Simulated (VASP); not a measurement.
# LaSbTe: pressure against volume, fitted and tested on a withheld row

System: LaSbTe, 2 La, 2 Sb and 2 Te in the cell, space group P4/nmm. From the study “LaSbTe with LDA: from relaxation to properties”.

Method: LDA; plane waves and PAW (La, Sb, Te) (VASP 6.6.1). Settings shared by all rows: PAW datasets (La, Sb, Te), PAW release LDA 64, 5×5×2 k-mesh, ENCUT 400 eV, ISMEAR 0, SIGMA 0.05 eV. Spin-orbit coupling is left out, and with elements this heavy it would split and shift bands near the Fermi level. The k-sampling is coarse for a metal, so the Fermi level, pressures and the shape of the cell carry errors. No search among competing phases was made, and a listed structure need not be the one stable at ambient conditions. All values are for a static lattice at zero temperature.

Each row is one run; the cell is scaled evenly and the fractional positions agree within 0.0002.

Computed values, one withheld:

| volume (Å³/atom) | pressure (GPa) |
| --- | --- |
| 27.591 | 4.653 |
| 28.178 | 2.945 |
| 28.765 | 1.398 |
| 29.352 | 0.004 |
| 29.939 | -1.253 |
| 30.526 | ? |
| 31.113 | -3.405 |

Q: Choose a law, fit it, and give the withheld pressure (volume = 30.526 Å³/atom).

**Law.** The bulk modulus is B = −dP/d ln V, and it changes with volume, so the pressure is fitted as a parabola in u = ln(V/29.352). In symbols, P = c0 + c1 u + c2 u², with pressure in GPa.

**Fit.** Least squares on 6 rows gives c0 = 0.0029186, c1 = -66.5181 and c2 = 138.587.

| volume (Å³/atom) | u | computed | fit | computed − fit |
| --- | --- | --- | --- | --- |
| 27.591 | -0.061871 | 4.653 | 4.6490 | 0.0040 |
| 28.178 | -0.040819 | 2.945 | 2.9490 | -0.0040 |
| 28.765 | -0.020201 | 1.398 | 1.4032 | -0.0052 |
| 29.352 | 0 | 0.004 | 0.0029 | 0.0011 |
| 29.939 | 0.019801 | -1.253 | -1.2599 | 0.0069 |
| 31.113 | 0.058265 | -3.405 | -3.4023 | -0.0027 |

At V = 29.352, where u = 0, the slope gives B = −dP/d ln V = 66.5 GPa. The fit crosses zero pressure at u = 4.4e-5, V = 29.35 Å³/atom.

Shape and fractional positions are held, so this modulus can lie above that of a cell free to relax.

**Prediction.** At volume = 30.526 Å³/atom, u = 0.039218, so the law predicts -2.3926 GPa. The computed value is -2.385 GPa, 0.0076 above the prediction (0.3 % of it). The row lies between fitted rows, so this is an interpolation. The miss is 1.7 times the rms residual of the fit, 0.0044.

Wall times in the study that this comes from, which may hold more runs than are used here (VASP, SCF, LDA, LaSbTe, 6 atoms, k-mesh 5×5×2, cutoff 400 eV): 7 runs, 10 to 12 s each, on 4 MPI ranks of AMD EPYC 7R43 (Zen 3), shared host.

[Hosts, paths, dates, database ids (printed as entryN), source tags and the programs' standing remarks are cut or masked in the printed files.]

[A measured line is paired with the nearest computed mode of its activity, which favours agreement.]

[In band tables of VASP the shares of atoms and orbitals are scaled to a sum of 1 inside the atoms' spheres.]
